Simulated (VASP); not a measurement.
# YSi2 (P6/mmm) in VASP: further runs

YSi2 is run at these levels: PBEsol; tasks: electric field gradients.

Everything below comes from runs of VASP 6.6.1. Logs are shortened: lines on timing, memory, paths and dates and some standing lists are left out, and cuts for length are marked.

**1. The cell of the first run**

It takes space group P6/mmm (No. 191, hexagonal). Conventional cell: a = 3.817 Å, b = 3.817 Å, c = 4.126 Å, α = 90.00°, β = 90.00°, γ = 120.00°. Within 4.2 Å of Y (site symmetry 6/mmm) lie 12 Si at 3.02 Å and 8 Y at 3.82 to 4.13 Å. Within 2.9 Å of Si (site symmetry -6m2) lie 3 Si at 2.20 Å.

**2. Electric field gradients, PBEsol (17.36 Å³/atom)**

The input, INCAR:

```
SYSTEM = YSi2
ALGO = Normal
EDIFF = 1E-8
ENCUT = 520
GGA = PS
ISIF = 2
ISMEAR = -1
LASPH = .True.
LCHARG = .False.
LEFG = .True.
LREAL = .False.
LWAVE = .False.
NBANDS = 16
NELM = 60
PREC = Accurate
SIGMA = 0.05
```

The input, KPOINTS:

```
k-points
0
Gamma
  12 12 10
  0 0 0
```

The input, POSCAR:

```
YSi2
1.0
    3.8171917066      0.0000000000      0.0000000000
   -1.9085958532      3.3057849889      0.0000000000
    0.0000000000      0.0000000000      4.1261537427
Y Si
1 2
Direct
    0.0000000000      0.0000000000      0.0000000000
    0.3333333333      0.6666666667      0.5000000000
    0.6666666667      0.3333333333      0.5000000000
```

Potentials or basis: VASP PAW PBE potentials, release 64 (Y_sv, Si).

On the command line:

```bash
cat potpaw_PBE.64/Y_sv/POTCAR potpaw_PBE.64/Si/POTCAR > POTCAR
mpirun -np 1 vasp_std > vasp.out
```

OUTCAR:

```text
SYSTEM = YSi2
   EDIFF = 1E-8
   ENCUT = 520
   GGA = PS
   ISIF = 2
   ISMEAR = -1
   LASPH = .True.
   LREAL = .False.
   NELM = 60
   PREC = Accurate

 ion  position               nearest neighbor table
   1  0.000  0.000  0.000-   2 3.02   3 3.02   2 3.02   3 3.02   2 3.02   2 3.02   3 3.02   3 3.02
                             3 3.02   3 3.02   2 3.02   2 3.02
   2  0.333  0.667  0.500-   3 2.20   3 2.20   3 2.20   1 3.02   1 3.02   1 3.02   1 3.02   1 3.02
                             1 3.02
   3  0.667  0.333  0.500-   2 2.20   2 2.20   2 2.20   1 3.02   1 3.02   1 3.02   1 3.02   1 3.02
                             1 3.02

  LATTYP: Found a hexagonal cell.
 ALAT       =     3.8171917066
 C/A-ratio  =     1.0809396174

  Lattice vectors:

 A1 = (   3.8171917066,   0.0000000000,   0.0000000000)
 A2 = (  -1.9085958532,   3.3057849889,   0.0000000000)
 A3 = (   0.0000000000,   0.0000000000,   4.1261537427)

Analysis of symmetry for initial positions (statically):
=====================================================================
 Subroutine PRICEL returns:
 Original cell was already a primitive cell.

 Routine SETGRP: Setting up the symmetry group for a
 hexagonal supercell.

 Subroutine GETGRP returns: Found 24 space group operations
 (whereof 24 operations were pure point group operations)
 out of a pool of 24 trial point group operations.

The static configuration has the point symmetry D_6h.

Analysis of symmetry for dynamics (positions and initial velocities):
=====================================================================
 Subroutine PRICEL returns:
 Original cell was already a primitive cell.

 Routine SETGRP: Setting up the symmetry group for a
 hexagonal supercell.

 Subroutine GETGRP returns: Found 24 space group operations
 (whereof 24 operations were pure point group operations)
 out of a pool of 24 trial point group operations.

The dynamic configuration has the point symmetry D_6h.

[... 134 lines left out ...]
 maximum number of plane-waves:      1431
   NGX = 15   NGY = 15   NGZ = 15

 number of electron      18.9999998 magnetization

 Free energy of the ion-electron system (eV)
  ---------------------------------------------------
  ext. energy  EPLUGINS =         0.00000000
  ---------------------------------------------------
  free energy    TOTEN  =       -19.85098599 eV

  energy without entropy =      -19.83686108  energy(sigma->0) =      -19.84392354

 E-fermi :   7.9548     XC(G=0): -11.0376

 val. band max:        7.9423052338   @ k =   0.2500   0.0833   0.5000
 cond. band min:       7.9808140962   @ k =   0.0000   0.0000   0.2000
 fundamental gap:      0.0385088624
 Fermi energy:         7.9548483813

 k-point     1 :       0.0000    0.0000    0.0000
  band No.  band energies     occupation
      1     -34.4614      2.00000
      2     -14.6073      2.00000
      3     -14.4320      2.00000
      4     -14.4320      2.00000
      5      -5.0643      2.00000
      6       4.5797      2.00000
[... 433 lines left out ...]
      3     -14.5785      2.00000
      4     -14.4839      2.00000
      5      -3.5218      2.00000
      6       0.4869      2.00000
[... 8 lines left out ...]
     15      13.1877      0.00000
     16      13.9966      0.00000

 [... further k-points ...]

------------------------ aborting loop because EDIFF is reached ----------------------------------------

  FORCE on cell =-STRESS in cart. coord.  units (eV):
  Direction    XX          YY          ZZ          XY          YZ          ZX
  --------------------------------------------------------------------------------------
  -------------------------------------------------------------------------------------
  Total        5.4977013      5.4977013     -0.4399823      0.0000000     -0.0000000      0.0000000
  in kB      169.1717109    169.1717109    -13.5388516      0.0000000     -0.0000000      0.0000000
  external PRESSURE =     108.2681901 kB  Pullay stress =       0.0000000 kB

 VOLUME and BASIS-vectors are now :
 -----------------------------------------------------------------------------
  energy-cutoff  :      520.00
  volume of cell :       52.07
      direct lattice vectors                 reciprocal lattice vectors
     3.817191707  0.000000000  0.000000000     0.261972695  0.151250006  0.000000000
    -1.908595853  3.305784989  0.000000000     0.000000000  0.302500012  0.000000000
     0.000000000  0.000000000  4.126153743     0.000000000  0.000000000  0.242356456

 POSITION                                       TOTAL-FORCE (eV/Angst)
 -----------------------------------------------------------------------------------
      0.00000      0.00000      0.00000        -0.000000      0.000000      0.000000
     -0.00000      2.20386      2.06308         0.000000     -0.000000      0.000000
      1.90860      1.10193      2.06308        -0.000000      0.000000     -0.000000
 -----------------------------------------------------------------------------------
    total drift:                               -0.000000      0.000000      0.000000

  FREE ENERGIE OF THE ION-ELECTRON SYSTEM (eV)
  ---------------------------------------------------
  free  energy   TOTEN  =       -19.8509859944 eV

  energy  without entropy=      -19.8368610818  energy(sigma->0) =      -19.84392354

 Electric field gradients (V/A^2)
---------------------------------------------------------------------
 ion       V_xx      V_yy      V_zz      V_xy      V_xz      V_yz
---------------------------------------------------------------------
   1       0.858     0.858    -1.716    -0.000     0.000     0.000
   2       1.348     1.348    -2.696    -0.000    -0.000    -0.000
   3       1.348     1.348    -2.696    -0.000    -0.000    -0.000
---------------------------------------------------------------------

 Electric field gradients after diagonalization (V/A^2)
 (convention: |V_zz| > |V_xx| > |V_yy|)
----------------------------------------------------------------------
 ion       V_xx      V_yy      V_zz     asymmetry (V_yy - V_xx)/ V_zz
----------------------------------------------------------------------
   1       0.858     0.858    -1.716       0.000
   2       1.348     1.348    -2.696       0.000
   3       1.348     1.348    -2.696       0.000
----------------------------------------------------------------------

           NMR quadrupolar parameters

 Cq : quadrupolar parameter    Cq=e*Q*V_zz/h
 eta: asymmetry parameters     (V_yy - V_xx)/ V_zz
 Q  : nuclear electric quadrupole moment in mb (millibarn)
----------------------------------------------------------------------
 ion       Cq(MHz)       eta       Q (mb)
----------------------------------------------------------------------
   1      -0.004       0.000       1.000
   2      -0.007       0.000       1.000
   3      -0.007       0.000       1.000
----------------------------------------------------------------------
```

OSZICAR:

```text
N       E                     dE             d eps       ncg     rms          rms(c)
DAV:   1     0.462403782903E+02    0.46240E+02   -0.88897E+03  3648   0.108E+03
DAV:   2    -0.185677986762E+02   -0.64808E+02   -0.63133E+02  4872   0.204E+02
DAV:   3    -0.208800233270E+02   -0.23122E+01   -0.22986E+01  5544   0.289E+01
DAV:   4    -0.209258660323E+02   -0.45843E-01   -0.45831E-01  4744   0.397E+00
DAV:   5    -0.209268166461E+02   -0.95061E-03   -0.95060E-03  5520   0.453E-01    0.279E+01
DAV:   6    -0.199458165295E+02    0.98100E+00   -0.22056E+00  4560   0.697E+00    0.198E+01
DAV:   7    -0.198834813049E+02    0.62335E-01   -0.10217E+00  5368   0.497E+00    0.517E+00
DAV:   8    -0.198556698367E+02    0.27811E-01   -0.35822E-01  4296   0.298E+00    0.466E-01
DAV:   9    -0.198517431075E+02    0.39267E-02   -0.44288E-02  4256   0.103E+00    0.283E-01
DAV:  10    -0.198509733972E+02    0.76971E-03   -0.32147E-03  4496   0.331E-01    0.224E-01
DAV:  11    -0.198509955810E+02   -0.22184E-04   -0.23517E-04  4544   0.110E-01    0.957E-02
DAV:  12    -0.198509854173E+02    0.10164E-04   -0.40716E-05  4928   0.398E-02    0.297E-02
DAV:  13    -0.198509863914E+02   -0.97414E-06   -0.41163E-06  4128   0.148E-02    0.773E-03
DAV:  14    -0.198509862034E+02    0.18800E-06   -0.10545E-06  4872   0.560E-03    0.767E-03
DAV:  15    -0.198509860427E+02    0.16075E-06   -0.99917E-08  4200   0.230E-03    0.256E-03
DAV:  16    -0.198509859921E+02    0.50575E-07   -0.12960E-08  3768   0.799E-04    0.409E-04
DAV:  17    -0.198509859944E+02   -0.23738E-08   -0.15697E-09  2288   0.218E-04
   1 F= -.19850986E+02 E0= -.19843924E+02  d E =-.141249E-01
```

It took 84 s on 1 thread of Oxide Virtual Turin-like, shared host; peak memory 0.22 GiB.

Results:

| Quantity | Value |
| --- | --- |
| Free energy | -19.8510 eV |
| Pressure | 10.8 GPa |
| Band gap on the k mesh | zero (an odd number of electrons rules out a gap without spin polarisation) |
| Largest electric field gradient by atom | Y -1.7; Si -2.7 V/Å² |

Stress tensor (GPa, compression positive):
```
16.92  0.00  0.00
 0.00 16.92  0.00
 0.00  0.00 -1.35
```

Electric field gradients, principal values (V/Å²):
```
atom  least  middle  greatest (by size)
 1 Y  0.858   0.858              -1.716
2 Si  1.348   1.348              -2.696
3 Si  1.348   1.348              -2.696
```

Caveat: the cell is squeezed below the rest volume of this level; the stress differs between the axes, so the cell is off its rest shape; without QUAD_EFG the Cq values of the log hold for a quadrupole moment of 1 mb, not for the nuclei; the PAW data sets were made with another functional, which shifts forces and pressure a little.

**3. Electric field gradients, PBEsol (17.88 Å³/atom)**

This run uses another cell than the first one, of 17.88 Å³/atom.

The input, INCAR:

```
SYSTEM = YSi2
PREC = Accurate
ENCUT = 520
EDIFF = 1E-8
ISMEAR = -1
SIGMA = 0.05
LREAL = .FALSE.
LASPH = .TRUE.
NELM = 80
ALGO = Normal
ISIF = 2
LWAVE = .FALSE.
LCHARG = .FALSE.
GGA = PS
LEFG = .TRUE.
NBANDS = 16
```

The input, KPOINTS:

```
Automatic mesh
0
G
  12 12 10
  0 0 0
```

The input, POSCAR:

```
YSi2
1.0
    3.8553661561      0.0000000000      0.0000000000
   -1.9276830780      3.3388450320      0.0000000000
    0.0000000000      0.0000000000      4.1674180176
Y Si
1 2
Direct
    0.0000000000      0.0000000000      0.0000000000
    0.3333333333      0.6666666667      0.5000000000
    0.6666666667      0.3333333333      0.5000000000
```

Potentials or basis: VASP PAW PBE potentials, release 64 (Y_sv, Si).

On the command line:

```bash
cat potpaw_PBE.64/Y_sv/POTCAR potpaw_PBE.64/Si/POTCAR > POTCAR
mpirun -np 1 vasp_std > vasp.out
```

OUTCAR:

```text
SYSTEM = YSi2
   PREC = Accurate
   ENCUT = 520
   EDIFF = 1E-8
   ISMEAR = -1
   LREAL = .FALSE.
   LASPH = .TRUE.
   NELM = 80
   ISIF = 2
   GGA = PS

 ion  position               nearest neighbor table
   1  0.000  0.000  0.000-   2 3.05   3 3.05   2 3.05   3 3.05   2 3.05   2 3.05   3 3.05   3 3.05
                             3 3.05   3 3.05   2 3.05   2 3.05
   2  0.333  0.667  0.500-   3 2.23   3 2.23   3 2.23   1 3.05   1 3.05   1 3.05   1 3.05   1 3.05
                             1 3.05
   3  0.667  0.333  0.500-   2 2.23   2 2.23   2 2.23   1 3.05   1 3.05   1 3.05   1 3.05   1 3.05
                             1 3.05

  LATTYP: Found a hexagonal cell.
 ALAT       =     3.8553661561
 C/A-ratio  =     1.0809396174

  Lattice vectors:

 A1 = (   3.8553661561,   0.0000000000,   0.0000000000)
 A2 = (  -1.9276830780,   3.3388450320,   0.0000000000)
 A3 = (   0.0000000000,   0.0000000000,   4.1674180176)

Analysis of symmetry for initial positions (statically):
=====================================================================
 Subroutine PRICEL returns:
 Original cell was already a primitive cell.

 Routine SETGRP: Setting up the symmetry group for a
 hexagonal supercell.

 Subroutine GETGRP returns: Found 24 space group operations
 (whereof 24 operations were pure point group operations)
 out of a pool of 24 trial point group operations.

The static configuration has the point symmetry D_6h.

Analysis of symmetry for dynamics (positions and initial velocities):
=====================================================================
 Subroutine PRICEL returns:
 Original cell was already a primitive cell.

[... 608 lines left out ...]
      6       0.2870      2.00000
[... 8 lines left out ...]
     15      12.7199      0.00000
     16      13.5949      0.00000

 [... further k-points ...]

------------------------ aborting loop because EDIFF is reached ----------------------------------------

  FORCE on cell =-STRESS in cart. coord.  units (eV):
  Direction    XX          YY          ZZ          XY          YZ          ZX
  --------------------------------------------------------------------------------------
  -------------------------------------------------------------------------------------
  Total        4.0431385      4.0431385     -1.3280796      0.0000000     -0.0000000      0.0000000
  in kB      120.7536438    120.7536438    -39.6648409      0.0000000     -0.0000000      0.0000000
  external PRESSURE =      67.2808156 kB  Pullay stress =       0.0000000 kB

 VOLUME and BASIS-vectors are now :
 -----------------------------------------------------------------------------
  energy-cutoff  :      520.00
  volume of cell :       53.64
      direct lattice vectors                 reciprocal lattice vectors
     3.855366156  0.000000000  0.000000000     0.259378736  0.149752383  0.000000000
    -1.927683078  3.338845032  0.000000000     0.000000000  0.299504766  0.000000000
     0.000000000  0.000000000  4.167418018     0.000000000  0.000000000  0.239956730

 POSITION                                       TOTAL-FORCE (eV/Angst)
 -----------------------------------------------------------------------------------
      0.00000      0.00000      0.00000         0.000000      0.000000     -0.000000
     -0.00000      2.22590      2.08371        -0.000000      0.000000     -0.000000
      1.92768      1.11295      2.08371         0.000000     -0.000000      0.000000
 -----------------------------------------------------------------------------------
    total drift:                                0.000000     -0.000000      0.000000

  FREE ENERGIE OF THE ION-ELECTRON SYSTEM (eV)
  ---------------------------------------------------
  free  energy   TOTEN  =       -19.9370237730 eV

  energy  without entropy=      -19.9227947955  energy(sigma->0) =      -19.92990928

 Electric field gradients (V/A^2)
---------------------------------------------------------------------
 ion       V_xx      V_yy      V_zz      V_xy      V_xz      V_yz
---------------------------------------------------------------------
   1       1.924     1.924    -3.849    -0.000     0.000    -0.000
   2       2.045     2.045    -4.090    -0.000     0.000    -0.000
   3       2.045     2.045    -4.090    -0.000     0.000     0.000
---------------------------------------------------------------------

 Electric field gradients after diagonalization (V/A^2)
 (convention: |V_zz| > |V_xx| > |V_yy|)
----------------------------------------------------------------------
 ion       V_xx      V_yy      V_zz     asymmetry (V_yy - V_xx)/ V_zz
----------------------------------------------------------------------
   1       1.924     1.924    -3.849       0.000
   2       2.045     2.045    -4.090       0.000
   3       2.045     2.045    -4.090       0.000
----------------------------------------------------------------------

           NMR quadrupolar parameters

 Cq : quadrupolar parameter    Cq=e*Q*V_zz/h
 eta: asymmetry parameters     (V_yy - V_xx)/ V_zz
 Q  : nuclear electric quadrupole moment in mb (millibarn)
----------------------------------------------------------------------
 ion       Cq(MHz)       eta       Q (mb)
----------------------------------------------------------------------
   1      -0.009       0.000       1.000
   2      -0.010       0.000       1.000
   3      -0.010       0.000       1.000
----------------------------------------------------------------------
```

OSZICAR:

```text
N       E                     dE             d eps       ncg     rms          rms(c)
DAV:   1     0.472572238779E+02    0.47257E+02   -0.89120E+03  3648   0.108E+03
DAV:   2    -0.184997425656E+02   -0.65757E+02   -0.64101E+02  4824   0.206E+02
DAV:   3    -0.209730882039E+02   -0.24733E+01   -0.24560E+01  5768   0.292E+01
DAV:   4    -0.210111469045E+02   -0.38059E-01   -0.38047E-01  4456   0.370E+00
DAV:   5    -0.210120016157E+02   -0.85471E-03   -0.85469E-03  5752   0.439E-01    0.264E+01
DAV:   6    -0.200326606162E+02    0.97934E+00   -0.22426E+00  4584   0.686E+00    0.189E+01
DAV:   7    -0.199674175044E+02    0.65243E-01   -0.99748E-01  5304   0.483E+00    0.522E+00
DAV:   8    -0.199419851609E+02    0.25432E-01   -0.35118E-01  4296   0.289E+00    0.444E-01
DAV:   9    -0.199378843838E+02    0.41008E-02   -0.47262E-02  4232   0.103E+00    0.297E-01
DAV:  10    -0.199370130460E+02    0.87134E-03   -0.35252E-03  4456   0.338E-01    0.231E-01
DAV:  11    -0.199370312929E+02   -0.18247E-04   -0.28450E-04  4784   0.118E-01    0.943E-02
DAV:  12    -0.199370229177E+02    0.83752E-05   -0.42331E-05  4624   0.443E-02    0.400E-02
DAV:  13    -0.199370241620E+02   -0.12443E-05   -0.44265E-06  4120   0.157E-02    0.738E-03
DAV:  14    -0.199370239872E+02    0.17479E-06   -0.14968E-06  4760   0.661E-03    0.708E-03
DAV:  15    -0.199370238427E+02    0.14445E-06   -0.10261E-07  4112   0.226E-03    0.286E-03
DAV:  16    -0.199370237800E+02    0.62750E-07   -0.13931E-08  3712   0.885E-04    0.676E-04
DAV:  17    -0.199370237730E+02    0.70102E-08   -0.20555E-09  2144   0.278E-04
   1 F= -.19937024E+02 E0= -.19929909E+02  d E =-.142290E-01
```

Run time: 90 s. Hardware: 1 thread of Oxide Virtual Turin-like, shared host; peak memory 0.23 GiB.

Results:

```yaml
Free_energy: -19.9370 eV
Pressure: 6.7 GPa
Band_gap_on_the_k_mesh: zero (an odd number of electrons rules out a gap without spin polarisation)
Largest_electric_field_gradient_by_atom: Y -3.8; Si -4.1 V/Å²
```

Levels at points of the mesh, in eV from the Fermi level:
```csv
k point,band 7,band 8,band 9,band 10,band 11,band 12
"(0.00, 0.00, 0.00)",-3.32,-3.16,-2.01,0.05,1.20,1.20
"(0.50, 0.00, 0.00)",-4.11,-3.31,-2.65,0.32,1.24,2.10
"(0.00, 0.00, 0.50)",-2.61,-2.61,-0.89,-0.89,0.65,0.65
"(0.50, 0.00, 0.50)",-4.73,-3.55,-3.31,-0.35,2.62,4.13
```

Electric field gradients, principal values (V/Å²):
| atom | least | middle | greatest (by size) |
| --- | --- | --- | --- |
| 1 Y | 1.924 | 1.924 | -3.849 |
| 2 Si | 2.045 | 2.045 | -4.090 |
| 3 Si | 2.045 | 2.045 | -4.090 |

Caveat: the cell is squeezed below the rest volume of this level; the stress differs between the axes, so the cell is off its rest shape; without QUAD_EFG the Cq values of the log hold for a quadrupole moment of 1 mb, not for the nuclei; the PAW data sets were made with another functional, which shifts forces and pressure a little.

(Part 1 of 2 ends here.)
